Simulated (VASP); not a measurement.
# Sr2ZnWO6 (P1) in VASP: further runs

Sr2ZnWO6 is run at these levels: PBEsol; tasks: single point.

All numbers are computed with VASP 6.6.1; they aren't measurements. Logs are shortened: lines on timing, memory, paths and dates and some standing lists are left out, and cuts for length are marked.

**1. The cell of the first run**

The typed cell holds 10 atoms: a = 5.701 Å, b = 5.701 Å, c = 5.701 Å, α = 60.00°, β = 60.00°, γ = 60.00°.

**2. Single point, PBEsol**

The input, INCAR:

```
PREC = Accurate
ENCUT = 520
EDIFF = 1E-6
ISMEAR = 1
SIGMA = 0.15
LREAL = F
LASPH = T
NELM = 120
ALGO = Normal
ISIF = 2
LWAVE = F
LCHARG = F
GGA = PS
NBANDS = 52
GGA_COMPAT = F
```

The input, KPOINTS:

```
Automatic mesh
0
Gamma
  3 3 3
```

The input, POSCAR:

```
Sr2ZnWO6
1.0
    0.0000000000      4.0315330000      4.0315330000
    4.0315330000      0.0000000000      4.0315330000
    4.0315330000      4.0315330000      0.0000000000
Zn W O Sr
1 1 6 2
Direct
    0.4852202624      0.5162265818      0.4951445269
    0.0100840053     -0.0013094275      0.0046042039
    0.7773351973      0.2574101465      0.1994939642
    0.2428756009      0.7519477082      0.2284178252
    0.2240936636      0.7769940120      0.7647163002
    0.7378358307      0.2518688300      0.7813701389
    0.2028919272      0.2513898559      0.7566078462
    0.7561829458      0.7759084448      0.1919774686
    0.2394463843      0.2460567729      0.2564930015
    0.7525716644      0.7408379145      0.7512074191
```

Potentials or basis: VASP PAW PBE potentials, release 64 (Zn, W_sv, O, Sr_sv).

Launch:

```sh
$ cat potpaw_PBE.64/Zn/POTCAR potpaw_PBE.64/W_sv/POTCAR potpaw_PBE.64/O/POTCAR potpaw_PBE.64/Sr_sv/POTCAR > POTCAR
$ mpirun -np 1 vasp_std > vasp.out
```

OUTCAR:

```text
PREC = Accurate
   ENCUT = 520
   EDIFF = 1E-6
   ISMEAR = 1
   LREAL = F
   LASPH = T
   NELM = 120
   ISIF = 2
   GGA = PS

 ion  position               nearest neighbor table
   1  0.485  0.516  0.495-   4 2.06   5 2.14   8 2.15   6 2.17   7 2.21   3 2.24   9 3.40  10 3.41
                            10 3.47  10 3.48   9 3.51   9 3.51   9 3.55  10 3.61
   2  0.010  0.999  0.005-   7 1.81   3 1.84   4 1.84   5 1.86   8 1.95   6 2.00   9 3.39  10 3.46
                            10 3.46  10 3.48   9 3.48   9 3.51  10 3.58   9 3.59
   3  0.777  0.257  0.199-   2 1.84   1 2.24  10 2.66   9 2.78   9 2.95  10 3.05
   4  0.243  0.752  0.228-   2 1.84   1 2.06  10 2.82   9 2.82   9 2.89  10 2.89
   5  0.224  0.777  0.765-   2 1.86   1 2.14   9 2.79  10 2.84  10 2.88   9 2.92
   6  0.738  0.252  0.781-   2 2.00   1 2.17  10 2.75   9 2.78   9 2.93  10 2.96
   7  0.203  0.251  0.757-   2 1.81   1 2.21  10 2.68   9 2.77   9 2.94  10 3.03
   8  0.756  0.776  0.192-   2 1.95   1 2.15  10 2.63   9 2.83   9 2.90  10 3.08
   9  0.239  0.246  0.256-   7 2.77   3 2.78   6 2.78   5 2.79   4 2.82   8 2.83   4 2.89   8 2.90
                             5 2.92   6 2.93   7 2.94   3 2.95   2 3.39   1 3.40   2 3.48   2 3.51
  10  0.753  0.741  0.751-   8 2.63   3 2.66   7 2.68   6 2.75   4 2.82   5 2.84   5 2.88   4 2.89
                             6 2.96   7 3.03   3 3.05   8 3.08   1 3.41   2 3.46   2 3.46   1 3.47

  LATTYP: Found a face centered cubic cell.
 ALAT       =     8.0630660000

  Lattice vectors:

 A1 = (   0.0000000000,   4.0315330000,   4.0315330000)
 A2 = (   4.0315330000,   0.0000000000,   4.0315330000)
 A3 = (   4.0315330000,   4.0315330000,   0.0000000000)

Analysis of symmetry for initial positions (statically):
=====================================================================
 Subroutine PRICEL returns:
 Original cell was already a primitive cell.

 Routine SETGRP: Setting up the symmetry group for a
 face centered cubic supercell.

 Subroutine GETGRP returns: Found  1 space group operations
 (whereof  1 operations were pure point group operations)
 out of a pool of 48 trial point group operations.

The static configuration has the point symmetry C_1 .

Analysis of symmetry for dynamics (positions and initial velocities):
=====================================================================
 Subroutine PRICEL returns:
 Original cell was already a primitive cell.

 Routine SETGRP: Setting up the symmetry group for a
 face centered cubic supercell.

 Subroutine GETGRP returns: Found  1 space group operations
 (whereof  1 operations were pure point group operations)
 out of a pool of 48 trial point group operations.

[... 117 lines left out ...]
   NUPDOWN=      -1.0000    fix difference up-down
   EMIN   =  10.00;   EMAX   =-10.00  energy-range for DOS
   EFERMI =   0.00;   METHOD = LEGACY
   ISMEAR =     1;   SIGMA  =   0.15  broadening in eV -4-tet -1-fermi 0-gaus
   EFERMI_NEDOS =   21; number of points for ismear=-14 and -15
   IALGO  =     38    algorithm
   IMIX   =      4    mixing-type and parameters
     AMIX     =   0.40;   BMIX     =  1.00
     AMIX_MAG =   1.60;   BMIX_MAG =  1.00
  volume/ion in A,a.u.               =      13.11        88.44
  Fermi-wavevector in a.u.,A,eV,Ry     =   1.400230  2.646050 26.676164  1.960643
  Thomas-Fermi vector in A             =   2.523211
   LORBIT       =      0    0 simple, 1 ext, 2 COOP (PROOUT), +10 PAW based schemes
   GGA     = PS    functional components
   LHFCALC =     F    Hartree Fock is set to
   AEXX    =    0.0000 exact exchange contribution
   IVDW    =     0    specifies the selected vdW correction
   LEPSILON=     F    determine dielectric tensor
   LRPA    =     F    only Hartree local field effects (RPA)
 non-spin polarized calculation
 Methfessel and Paxton  Order N= 1 SIGMA  =   0.15
  energy-cutoff  :      520.00
  volume of cell :      131.05
 maximum number of plane-waves:      3548
 NGX is ok and might be reduce to    42
   NGX = 21   NGY = 21   NGZ = 21

 number of electron      81.9999993 magnetization

 Free energy of the ion-electron system (eV)
  ---------------------------------------------------
  ext. energy  EPLUGINS =         0.00000000
  ---------------------------------------------------
  free energy    TOTEN  =       -74.17912449 eV

  energy without entropy =      -74.18477899  energy(sigma->0) =      -74.18100932

 E-fermi :   3.2102     XC(G=0): -11.1046

 val. band max:        3.1718539091   @ k =   0.0000   0.0000   0.0000
 cond. band min:       6.0204775330   @ k =   0.3333   0.0000   0.3333
 fundamental gap:      2.8486236239
 Fermi energy:         3.2102008858

 k-point     1 :       0.0000    0.0000    0.0000
  band No.  band energies     occupation
      1     -71.4738      2.00000
      2     -35.8942      2.00000
      3     -35.8792      2.00000
      4     -35.7939      2.00000
      5     -30.3632      2.00000
      6     -30.2611      2.00000
[... 759 lines left out ...]
     51      10.7618      0.00000
     52      10.9146      0.00000

------------------------ aborting loop because EDIFF is reached ----------------------------------------

  FORCE on cell =-STRESS in cart. coord.  units (eV):
  Direction    XX          YY          ZZ          XY          YZ          ZX
  --------------------------------------------------------------------------------------
  -------------------------------------------------------------------------------------
  Total        2.6083475     -0.8497515      1.0522806      1.0241206     -0.9373784     -1.2341702
  in kB       31.8885941    -10.3887155     12.8647547     12.5204813    -11.4600063    -15.0884622
  external PRESSURE =      11.4548778 kB  Pullay stress =       0.0000000 kB

 VOLUME and BASIS-vectors are now :
 -----------------------------------------------------------------------------
  energy-cutoff  :      520.00
  volume of cell :      131.05
      direct lattice vectors                 reciprocal lattice vectors
     0.000000000  4.031533000  4.031533000    -0.124022301  0.124022301  0.124022301
     4.031533000  0.000000000  4.031533000     0.124022301 -0.124022301  0.124022301
     4.031533000  4.031533000  0.000000000     0.124022301  0.124022301 -0.124022301

 POSITION                                       TOTAL-FORCE (eV/Angst)
 -----------------------------------------------------------------------------------
      4.07738      3.95237      4.03737        -0.095017      1.002369      0.287156
      4.04482      0.05922      4.06691        -0.466066     -2.765472     -2.724743
      1.84202      3.93812      4.17161         3.106007      0.990720     -0.901112
      3.95238      1.90004      4.01066         0.518304      1.819818     -0.232269
      6.21546      3.98642      4.03592        -2.826085     -0.420106      0.485956
      4.16554      6.12473      3.99003        -0.521075     -1.913596      0.154172
      4.06378      3.86825      1.83145        -0.677829      0.142489      3.928707
      3.90206      3.82254      6.17668         0.785673      0.757960     -1.133376
      2.02605      1.99940      1.95732        -0.011508      0.052094      0.348532
      6.01523      6.06253      6.02073         0.187594      0.333725     -0.213022
 -----------------------------------------------------------------------------------
    total drift:                                0.000562      0.001644      0.001296

  FREE ENERGIE OF THE ION-ELECTRON SYSTEM (eV)
  ---------------------------------------------------
  free  energy   TOTEN  =       -74.1791244854 eV

  energy  without entropy=      -74.1847789881  energy(sigma->0) =      -74.18100932
```

stdout:

```text
POSCAR found type information on POSCAR ZnW O Sr
 POSCAR found :  4 types and      10 ions
 scaLAPACK will be used
 -----------------------------------------------------------------------------
|                                                                             |
|                                                                             |
|     You enforced a specific xc type in the INCAR file but a different       |
|     I HOPE YOU KNOW WHAT YOU ARE DOING!                                     |
|                                                                             |
 -----------------------------------------------------------------------------

 LDA part: xc-table for (Slater+PW92), standard interpolation
 POSCAR, INCAR and KPOINTS ok, starting setup
 FFT: planning ... GRIDC
 FFT: planning ... GRID_SOFT
 FFT: planning ... GRID
 WAVECAR not read
 entering main loop
```

Run time: 3.3 min. Hardware: 1 thread of Intel Xeon 8481C, shared host; peak memory 0.31 GiB.

What came out:

```yaml
Free_energy: -74.1791 eV
Pressure: 1.1 GPa
Largest_force: 3.989 eV/Å
Band_gap_on_the_k_mesh: 2.85 eV (least direct gap 2.97 eV)
```

Forces on the atoms (eV/Å):
```
Zn  -0.095  1.002  0.287
W   -0.466 -2.765 -2.725
O    3.106  0.991 -0.901
O    0.518  1.820 -0.232
O   -2.826 -0.420  0.486
O   -0.521 -1.914  0.154
O   -0.678  0.142  3.929
O    0.786  0.758 -1.133
Sr  -0.012  0.052  0.349
Sr   0.188  0.334 -0.213
```

Caveat: the k points lie up to 0.45 Å⁻¹ apart; the PAW data sets were made with another functional, which shifts forces and pressure a little; spin-orbit coupling is left out, which moves the levels of the heavy elements.

**3. Single point, PBEsol**

The input, INCAR:

```
PREC = Accurate
ENCUT = 520
EDIFF = 1E-6
ISMEAR = 1
SIGMA = 0.15
LREAL = False
LASPH = True
NELM = 120
ALGO = Normal
ISIF = 2
LWAVE = False
LCHARG = False
GGA = PS
NBANDS = 52
GGA_COMPAT = False
```

KPOINTS is that of step 2.

The input, POSCAR:

```
Sr2ZnWO6
1.0
    0.0000000000      4.0315330000      4.0315330000
    4.0315330000      0.0000000000      4.0315330000
    4.0315330000      4.0315330000      0.0000000000
Zn W O Sr
1 1 6 2
Direct
    0.4748429444      0.5227391169      0.4981375571
    0.0163197225     -0.0046412866      0.0115736371
    0.7729479084      0.2825203217      0.1760010398
    0.2491677483      0.7404443917      0.2234204706
    0.2125048958      0.7991762687      0.7520026501
    0.7312060946      0.2562373916      0.7924299516
    0.2021662727      0.2710455303      0.7249827795
    0.7579539843      0.8243773522      0.1439428872
    0.2307661875      0.2411061747      0.2625578161
    0.7571279957      0.7273033608      0.7545039319
```

Potentials or basis: VASP PAW PBE potentials, release 64 (Zn, W_sv, O, Sr_sv).

Launch:

```sh
$ cat potpaw_PBE.64/Zn/POTCAR potpaw_PBE.64/W_sv/POTCAR potpaw_PBE.64/O/POTCAR potpaw_PBE.64/Sr_sv/POTCAR > POTCAR
$ mpirun -np 1 vasp_std > vasp.out
```

Run time: 3.7 min. Hardware: 1 thread of Intel Xeon 8481C, shared host; peak memory 0.31 GiB.

It converged, with:

- Free energy: -72.9420 eV
- Pressure: 4.2 GPa
- Largest force: 4.808 eV/Å
- Band gap on the k mesh: 2.25 eV (least direct gap 2.34 eV)

Forces on the atoms (eV/Å):
```
Zn  -0.204  1.590 -0.213
W    0.051 -4.752  0.729
O    2.594  2.063 -0.517
O    0.780  2.679  0.144
O   -3.528 -0.257  0.893
O   -0.469 -4.106  1.084
O   -0.465  0.788  1.732
O    0.884  1.508 -4.337
Sr   0.181  0.353  0.649
Sr   0.176  0.134 -0.164
```

Stress tensor (GPa, compression positive):
```
 3.50  1.33 -0.82
 1.33  5.05 -1.36
-0.82 -1.36  3.98
```

Levels at points of the mesh, in eV from the valence-band top:
```
           k point  band 39  band 40  band 41  band 42  band 43  band 44
(0.00, 0.00, 0.00)    -1.12    -0.30     0.00     2.34     2.53     3.01
```

Caveat: the k points lie up to 0.45 Å⁻¹ apart; the PAW data sets were made with another functional, which shifts forces and pressure a little; spin-orbit coupling is left out, which moves the levels of the heavy elements. A k mesh can miss the band edges.

[end of part 1 of 2]
